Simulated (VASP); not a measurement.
# LiZn (I4_1/amd) in VASP: notebook

Runs on LiZn. Level: r2SCAN. Tasks: single point.

Program: VASP 6.6.1. These are calculated values, not measurements. Logs are shortened: lines on timing, memory, paths and dates and some standing lists are left out, and cuts for length are marked.

## Step 1: The cell of the first run

Symmetry: I4_1/amd, No. 141, tetragonal system. The conventional cell has a = 4.438 Å, b = 4.438 Å, c = 6.151 Å, α = 90.00°, β = 90.00°, γ = 90.00°. Li (site symmetry -4m2) has 10 Zn at 2.70 to 3.14 Å and 4 Li at 2.70 Å within 3.6 Å. Within 3.6 Å of Zn (site symmetry -4m2) lie 4 Zn at 2.70 Å and 10 Li at 2.70 to 3.14 Å.

## Step 2: Single point, r2SCAN

File POSCAR:

```
LiZn
1.0
    0.0000000000      3.1380614497      3.0753002207
    3.1380614497      0.0000000000      3.0753002207
    3.1380614497      3.1380614497      0.0000000000
Li Zn
2 2
Direct
    0.0000000000      0.0000000000      0.0000000000
    0.2500000000      0.2500000000      0.2500000000
    0.5000000000      0.5000000000      0.5000000000
    0.7500000000      0.7500000000      0.7500000000
```

File INCAR.step1:

```
SYSTEM = LiZn
PREC = Accurate
ENCUT = 520
ISMEAR = -1
SIGMA = 0.1
LREAL = .FALSE.
LASPH = .TRUE.
NELM = 100
NBANDS = 23
GGA = PE
ALGO = Normal
EDIFF = 1E-4
LWAVE = .TRUE.
LCHARG = .FALSE.
```

File INCAR.step2:

```
SYSTEM = LiZn
PREC = Accurate
ENCUT = 520
EDIFF = 1E-6
ISMEAR = -1
SIGMA = 0.1
LREAL = .FALSE.
LASPH = .TRUE.
NELM = 100
ALGO = Normal
ISIF = 2
LWAVE = .FALSE.
LCHARG = .TRUE.
METAGGA = R2SCAN
LMIXTAU = .TRUE.
LELF = .TRUE.
LVHAR = .TRUE.
NBANDS = 23
ISTART = 1
```

File KPOINTS:

```
regular mesh
0
G
  9 9 9
  0 0 0
```

Potentials or basis: VASP PAW PBE potentials, release 64 (Li_sv, Zn).

Launch:

```sh
> cat potpaw_PBE.64/Li_sv/POTCAR potpaw_PBE.64/Zn/POTCAR > POTCAR
> cp INCAR.step1 INCAR
> mpirun -np 1 vasp_std > vasp.out
> cp INCAR.step2 INCAR
> mpirun -np 1 vasp_std > vasp.out
```

OUTCAR:

```text
SYSTEM = LiZn
   PREC = Accurate
   ENCUT = 520
   EDIFF = 1E-6
   ISMEAR = -1
   LREAL = .FALSE.
   LASPH = .TRUE.
   NELM = 100
   ISIF = 2
   METAGGA = R2SCAN
   ISTART = 1

 ion  position               nearest neighbor table
   1  0.000  0.000  0.000-   4 2.70   4 2.70   4 2.70   4 2.70
   2  0.250  0.250  0.250-   3 2.70   3 2.70   3 2.70   3 2.70
   3  0.500  0.500  0.500-   2 2.70   2 2.70   2 2.70   4 2.70   4 2.70   4 2.70   4 2.70   2 2.70

   4  0.750  0.750  0.750-   3 2.70   3 2.70   3 2.70   1 2.70   1 2.70   1 2.70   3 2.70   1 2.70

  LATTYP: Found a body centered tetragonal cell.
 ALAT       =     4.4378890617
 C/A-ratio  =     1.3859292911

  Lattice vectors:

 A1 = (   0.0000000000,  -3.1380614497,  -3.0753002207)
 A2 = (   0.0000000000,   3.1380614497,  -3.0753002207)
 A3 = (   3.1380614497,   0.0000000000,   3.0753002207)

Analysis of symmetry for initial positions (statically):
=====================================================================
 Subroutine PRICEL returns:
 Original cell was already a primitive cell.

 Routine SETGRP: Setting up the symmetry group for a
 body centered tetragonal supercell.

 Subroutine GETGRP returns: Found 16 space group operations
 (whereof  8 operations were pure point group operations)
 out of a pool of 16 trial point group operations.

The static configuration has the point symmetry D_2d.
 The point group associated with its full space group is D_4h.

Analysis of symmetry for dynamics (positions and initial velocities):
=====================================================================
 Subroutine PRICEL returns:
 Original cell was already a primitive cell.

 Routine SETGRP: Setting up the symmetry group for a
 body centered tetragonal supercell.

 Subroutine GETGRP returns: Found 16 space group operations
 (whereof  8 operations were pure point group operations)
 out of a pool of 16 trial point group operations.

The dynamic configuration has the point symmetry D_2d.
 The point group associated with its full space group is D_4h.

 Subroutine INISYM returns: Found 16 space group operations
 (whereof  8 operations are pure point group operations),
 and found     1 'primitive' translations

----------------------------------------------------------------------------------------

                                     Primitive cell

  volume of cell :      60.5676

  direct lattice vectors                    reciprocal lattice vectors
     0.000000000  3.138061450  3.075300221    -0.159334037  0.159334037  0.162585752
     3.138061450  0.000000000  3.075300221     0.159334037 -0.159334037  0.162585752
     3.138061450  3.138061450  0.000000000     0.159334037  0.159334037 -0.162585752

  length of vectors
     4.393734301  4.393734301  4.437889062     0.277864711  0.277864711  0.277864711

  position of ions in fractional coordinates (direct lattice)
     0.000000000  0.000000000  0.000000000
     0.250000000  0.250000000  0.250000000
     0.500000000  0.500000000  0.500000000
     0.750000000  0.750000000  0.750000000

  ion indices of the primitive-cell ions
   primitive index   ion index
                 1           1
                 2           2
                 3           3
                 4           4

----------------------------------------------------------------------------------------

 KPOINTS: regular mesh

Automatic generation of k-mesh.
 Grid dimensions read from file:
 generate k-points for:    9    9    9

 Generating k-lattice:

  Cartesian coordinates                     Fractional coordinates (reciprocal lattice)
    -0.017703782  0.017703782  0.018065084     0.111111111  0.000000000  0.000000000
     0.017703782 -0.017703782  0.018065084     0.000000000  0.111111111  0.000000000
     0.017703782  0.017703782 -0.018065084    -0.000000000 -0.000000000  0.111111111

  Length of vectors
     0.030873857  0.030873857  0.030873857

  Shift w.r.t. Gamma in fractional coordinates (k-lattice)
     0.000000000  0.000000000  0.000000000

 Subroutine IBZKPT returns following result:
 ===========================================

 Found     75 irreducible k-points:

 Following reciprocal coordinates:
            Coordinates               Weight
  0.000000  0.000000  0.000000      1.000000
  0.111111 -0.000000  0.000000      8.000000
  0.222222 -0.000000  0.000000      8.000000
  0.333333  0.000000  0.000000      8.000000
  0.444444 -0.000000  0.000000      8.000000
  0.111111  0.111111  0.000000      2.000000
[... 16 lines left out ...]
 -0.333333  0.333333  0.000000      4.000000
  0.444444  0.444444  0.000000      2.000000
 [... further k-points ...]
   k-points           NKPTS =     75   k-points in BZ     NKDIM =     75   number of bands    NBANDS=     23
   number of dos      NEDOS =    301   number of ions     NIONS =      4
   total plane-waves  NPLWV =  46656
   dimension x,y,z NGX =    36 NGY =   36 NGZ =   36
   dimension x,y,z NGXF=    72 NGYF=   72 NGZF=   72
   ions per type =               2   2
   NGX,Y,Z   is equivalent  to a cutoff of  13.62, 13.62, 13.49 a.u.
   NGXF,Y,Z  is equivalent  to a cutoff of  27.24, 27.24, 26.97 a.u.
 SYSTEM =  LiZn
   PREC   = accura    normal or accurate (medium, high low for compatibility)
   ISTART =      1    job   : 0-new  1-cont  2-samecut
   ICHARG =      0    charge: 1-file 2-atom 10-const
   ISPIN  =      1    spin polarized calculation?
   LNONCOLLINEAR =      F non collinear calculations
   LSORBIT =      F    spin-orbit coupling
   LASPH  =      T    aspherical Exc in radial PAW
   ENCUT  =  520.0 eV  38.22 Ry    6.18 a.u.   8.17  8.17  8.25*2*pi/ulx,y,z
   NELM   =    100;   NELMIN=  2; NELMDL=  0     # of ELM steps
   EDIFF  = 0.1E-05   stopping-criterion for ELM
   LREAL  =      F    real-space projection
   EDIFFG = 0.1E-04   stopping-criterion for IOM
   NSW    =      0    number of steps for IOM
   IBRION =     -1    ionic relax: 0-MD 1-quasi-New 2-CG
   NFREE  =      0    steps in history (QN), initial steepest desc. (CG)
   ISIF   =      2    stress and relaxation
   ISYM   =      2    0-nonsym 1-usesym 2-fastsym
   POTIM  = 0.5000    time-step for ionic-motion
   TEBEG  =    0.0;   TEEND  =   0.0 temperature during run
   PSTRESS=    0.0 pullay stress
   NELECT =      30.0000    total number of electrons
   NUPDOWN=      -1.0000    fix difference up-down
   EMIN   =  10.00;   EMAX   =-10.00  energy-range for DOS
   EFERMI =   0.00;   METHOD = LEGACY
   ISMEAR =    -1;   SIGMA  =   0.10  broadening in eV -4-tet -1-fermi 0-gaus
   EFERMI_NEDOS =   21; number of points for ismear=-14 and -15
   IALGO  =     38    algorithm
   IMIX   =      4    mixing-type and parameters
     AMIX     =   0.40;   BMIX     =  1.00
     AMIX_MAG =   1.60;   BMIX_MAG =  1.00
  volume/ion in A,a.u.               =      15.14       102.18
  Fermi-wavevector in a.u.,A,eV,Ry     =   1.295294  2.447751 22.827682  1.677787
  Thomas-Fermi vector in A             =   2.426823
   LORBIT       =      0    0 simple, 1 ext, 2 COOP (PROOUT), +10 PAW based schemes
   METAGGA = R2SCAN    functional components
   LHFCALC =     F    Hartree Fock is set to
   AEXX    =    0.0000 exact exchange contribution
   IVDW    =     0    specifies the selected vdW correction
   LEPSILON=     F    determine dielectric tensor
   LRPA    =     F    only Hartree local field effects (RPA)
 non-spin polarized calculation
  energy-cutoff  :      520.00
  volume of cell :       60.57
 maximum number of plane-waves:      1648
 NGX is ok and might be reduce to    36
   NGX = 17   NGY = 17   NGZ = 17

 number of electron      30.0000019 magnetization

 Free energy of the ion-electron system (eV)
  ---------------------------------------------------
  ext. energy  EPLUGINS =         0.00000000
  ---------------------------------------------------
  free energy    TOTEN  =       -23.44585898 eV

  energy without entropy =      -23.41119445  energy(sigma->0) =      -23.42852672

 E-fermi :   1.8621     XC(G=0): -10.4943

 val. band max:        1.8297192104   @ k =  -0.3333   0.3333   0.0000
 cond. band min:       1.8712074887   @ k =  -0.1111   0.2222   0.1111
 fundamental gap:      0.0414882783
 Fermi energy:         1.8620943727

 k-point     1 :       0.0000    0.0000    0.0000
  band No.  band energies     occupation
      1     -45.8398      2.00000
      2     -45.7934      2.00000
      3      -6.0689      2.00000
      4      -5.6460      2.00000
      5      -5.6377      2.00000
      6      -5.6376      2.00000
[... 15 lines left out ...]
     22       8.3810      0.00000
     23       8.9596      0.00000

 k-point     2 :       0.1111   -0.0000    0.0000
  band No.  band energies     occupation
      1     -45.8387      2.00000
      2     -45.7944      2.00000
      3      -5.9602      2.00000
      4      -5.6742      2.00000
      5      -5.6727      2.00000
      6      -5.6359      2.00000
[... 15 lines left out ...]
     22       8.3658      0.00000
     23       8.9942      0.00000

 k-point     3 :       0.2222   -0.0000    0.0000
  band No.  band energies     occupation
      1     -45.8357      2.00000
      2     -45.7972      2.00000
      3      -5.7189      2.00000
      4      -5.6916      2.00000
      5      -5.6873      2.00000
      6      -5.6166      2.00000
[... 15 lines left out ...]
     22       9.0568      0.00000
     23      10.5386      0.00000

 k-point     4 :       0.3333    0.0000    0.0000
  band No.  band energies     occupation
      1     -45.8317      2.00000
      2     -45.8011      2.00000
      3      -5.6863      2.00000
      4      -5.6783      2.00000
      5      -5.6339      2.00000
      6      -5.5606      2.00000
[... 15 lines left out ...]
     22       9.9586      0.00000
     23      11.9703      0.00000

 k-point     5 :       0.4444   -0.0000    0.0000
  band No.  band energies     occupation
      1     -45.8285      2.00000
      2     -45.8043      2.00000
      3      -5.6667      2.00000
      4      -5.6542      2.00000
      5      -5.6235      2.00000
      6      -5.5860      2.00000
[... 434 lines left out ...]
 k-point    22 :      -0.4444    0.3333    0.0000
  band No.  band energies     occupation
      1     -45.8207      2.00000
      2     -45.8119      2.00000
      3      -5.7330      2.00000
      4      -5.6578      2.00000
      5      -5.6434      2.00000
      6      -5.5238      2.00000
[... 15 lines left out ...]
     22      12.4790      0.00000
     23      13.4617      0.00000

 k-point    23 :      -0.3333    0.3333    0.0000
  band No.  band energies     occupation
      1     -45.8221      2.00000
      2     -45.8106      2.00000
      3      -5.7339      2.00000
      4      -5.6809      2.00000
      5      -5.6225      2.00000
      6      -5.4911      2.00000
[... 15 lines left out ...]
     22      11.4087      0.00000
     23      12.6598      0.00000

 k-point    24 :       0.4444    0.4444    0.0000
  band No.  band energies     occupation
      1     -45.8203      2.00000
      2     -45.8123      2.00000
      3      -5.7007      2.00000
      4      -5.6402      2.00000
      5      -5.6402      2.00000
      6      -5.6252      2.00000
[... 15 lines left out ...]
     22      13.7460      0.00000
     23      14.3030      0.00000

 [... further k-points ...]
[... 5 lines left out ...]
  --------------------------------------------------------------------------------------
  -------------------------------------------------------------------------------------
  Total       -1.1533883     -1.1533883     -1.0011401      0.0000000      0.0000000      0.0000000
  in kB      -30.5102472    -30.5102472    -26.4828687      0.0000000      0.0000000      0.0000000
  external PRESSURE =     -29.1677877 kB  Pullay stress =       0.0000000 kB

 VOLUME and BASIS-vectors are now :
 -----------------------------------------------------------------------------
  energy-cutoff  :      520.00
  volume of cell :       60.57
      direct lattice vectors                 reciprocal lattice vectors
     0.000000000  3.138061450  3.075300221    -0.159334037  0.159334037  0.162585752
     3.138061450  0.000000000  3.075300221     0.159334037 -0.159334037  0.162585752
     3.138061450  3.138061450  0.000000000     0.159334037  0.159334037 -0.162585752

 POSITION                                       TOTAL-FORCE (eV/Angst)
 -----------------------------------------------------------------------------------
      0.00000      0.00000      0.00000        -0.000000     -0.000000      0.000000
      1.56903      1.56903      1.53765        -0.000000     -0.000000      0.000000
      3.13806      3.13806      3.07530         0.000000      0.000000      0.000000
      4.70709      4.70709      4.61295        -0.000000     -0.000000     -0.000000
 -----------------------------------------------------------------------------------
    total drift:                                0.000000      0.000000      0.000000

  FREE ENERGIE OF THE ION-ELECTRON SYSTEM (eV)
  ---------------------------------------------------
  free  energy   TOTEN  =       -23.4458589840 eV

  energy  without entropy=      -23.4111944525  energy(sigma->0) =      -23.42852672
```

Run time: 9.8 min. Hardware: 1 thread of Intel Xeon Platinum 8259CL at 2.50GHz (Skylake/Cascade Lake), shared host; peak memory 0.27 GiB.

What came out:

```yaml
Free_energy: -23.4459 eV
Band_gap_on_the_k_mesh: zero (bands 15 and 16 overlap by 4.72 eV)
```

Caveat: the cutoff is under 1.25 times the usual one of these potentials, so pressure, stress and relaxed cells hold a basis-set (Pulay) error; the PAW data sets were made with another functional, which shifts forces and pressure a little.

## Step 3: Single point, r2SCAN

File POSCAR:

```
LiZn
1.0
    0.0000000000      3.0765148981      3.1995754940
    3.0765148981      0.0000000000      3.1995754940
    3.0765148981      3.0765148981      0.0000000000
Li Zn
2 2
Direct
    0.0000000000      0.0000000000      0.0000000000
    0.2500000000      0.2500000000      0.2500000000
    0.5000000000      0.5000000000      0.5000000000
    0.7500000000      0.7500000000      0.7500000000
```

File INCAR.step1:

```
ALGO = Normal
EDIFF = 1E-4
ENCUT = 520
GGA = PE
ISMEAR = -1
LASPH = True
LCHARG = False
LREAL = False
LWAVE = True
NBANDS = 23
NELM = 100
PREC = Accurate
SIGMA = 0.1
```

File INCAR.step2:

```
ALGO = Normal
EDIFF = 1E-7
ENCUT = 520
ISIF = 2
ISMEAR = -1
ISTART = 1
LASPH = True
LCHARG = False
LMIXTAU = True
LREAL = False
LWAVE = False
METAGGA = R2SCAN
NBANDS = 23
NELM = 100
PREC = Accurate
SIGMA = 0.1
```

File KPOINTS:

```
k-points
0
Gamma
  9 9 9
```

Potentials or basis: VASP PAW PBE potentials, release 64 (Li_sv, Zn).

Launch:

```sh
> cat potpaw_PBE.64/Li_sv/POTCAR potpaw_PBE.64/Zn/POTCAR > POTCAR
> cp INCAR.step1 INCAR
> mpirun -np 1 vasp_std > vasp.out
> cp INCAR.step2 INCAR
> mpirun -np 1 vasp_std > vasp.out
```

OUTCAR:

```text
EDIFF = 1E-7
   ENCUT = 520
   ISIF = 2
   ISMEAR = -1
   ISTART = 1
   LASPH = True
   LREAL = False
   METAGGA = R2SCAN
   NELM = 100
   PREC = Accurate

 ion  position               nearest neighbor table
   1  0.000  0.000  0.000-   4 2.70   4 2.70   4 2.70   4 2.70
   2  0.250  0.250  0.250-   3 2.70   3 2.70   3 2.70   3 2.70
   3  0.500  0.500  0.500-   2 2.70   4 2.70   2 2.70   2 2.70   4 2.70   2 2.70   4 2.70   4 2.70

   4  0.750  0.750  0.750-   3 2.70   1 2.70   3 2.70   1 2.70   3 2.70   3 2.70   1 2.70   1 2.70

[... 820 lines left out ...]

 [... further k-points ...]
[... 5 lines left out ...]
  --------------------------------------------------------------------------------------
  -------------------------------------------------------------------------------------
  Total       -0.9735554     -0.9735554     -1.3477218      0.0000000     -0.0000000     -0.0000000
  in kB      -25.7531794    -25.7531794    -35.6508948      0.0000000     -0.0000000     -0.0000000
  external PRESSURE =     -29.0524179 kB  Pullay stress =       0.0000000 kB

 VOLUME and BASIS-vectors are now :
 -----------------------------------------------------------------------------
  energy-cutoff  :      520.00
  volume of cell :       60.57
      direct lattice vectors                 reciprocal lattice vectors
     0.000000000  3.076514898  3.199575494    -0.162521560  0.162521560  0.156270731
     3.076514898  0.000000000  3.199575494     0.162521560 -0.162521560  0.156270731
     3.076514898  3.076514898  0.000000000     0.162521560  0.162521560 -0.156270731

 POSITION                                       TOTAL-FORCE (eV/Angst)
 -----------------------------------------------------------------------------------
      0.00000      0.00000      0.00000        -0.000000     -0.000000     -0.000000
      1.53826      1.53826      1.59979         0.000000      0.000000     -0.000000
      3.07651      3.07651      3.19958        -0.000000     -0.000000     -0.000000
      4.61477      4.61477      4.79936         0.000000      0.000000      0.000000
 -----------------------------------------------------------------------------------
    total drift:                                0.000000      0.000000      0.000000

  FREE ENERGIE OF THE ION-ELECTRON SYSTEM (eV)
  ---------------------------------------------------
  free  energy   TOTEN  =       -23.4443712115 eV

  energy  without entropy=      -23.4088877153  energy(sigma->0) =      -23.42662946
```

OUTCAR.step1:

```text
EDIFF = 1E-4
   ENCUT = 520
   GGA = PE
   ISMEAR = -1
   LASPH = True
   LREAL = False
[... 855 lines left out ...]
      1.53826      1.53826      1.59979        -0.000000     -0.000000     -0.000000
      3.07651      3.07651      3.19958        -0.000000     -0.000000      0.000000
      4.61477      4.61477      4.79936         0.000000      0.000000     -0.000000
 -----------------------------------------------------------------------------------
    total drift:                                0.000000      0.000000      0.000000

  FREE ENERGIE OF THE ION-ELECTRON SYSTEM (eV)
  ---------------------------------------------------
  free  energy   TOTEN  =        -6.9276597242 eV

  energy  without entropy=       -6.8901248667  energy(sigma->0) =       -6.90889230
```

It took 9.9 min on 1 thread of Intel Xeon Platinum 8259CL at 2.50GHz (Skylake/Cascade Lake), shared host; peak memory 0.26 GiB.

Results:

```
Free energy            : -23.4444 eV
Band gap on the k mesh : zero (bands 15 and 16 overlap by 4.70 eV)
```

Levels at points of the mesh, in eV from the Fermi level:
| k point | band 12 | band 13 | band 14 | band 15 | band 16 | band 17 | band 18 | band 19 |
| --- | --- | --- | --- | --- | --- | --- | --- | --- |
| (0.00, 0.00, 0.00) | -6.93 | -6.91 | 3.52 | 3.52 | 3.58 | 3.66 | 3.66 | 3.85 |

Caveat: the cutoff is under 1.25 times the usual one of these potentials, so pressure, stress and relaxed cells hold a basis-set (Pulay) error; the PAW data sets were made with another functional, which shifts forces and pressure a little.
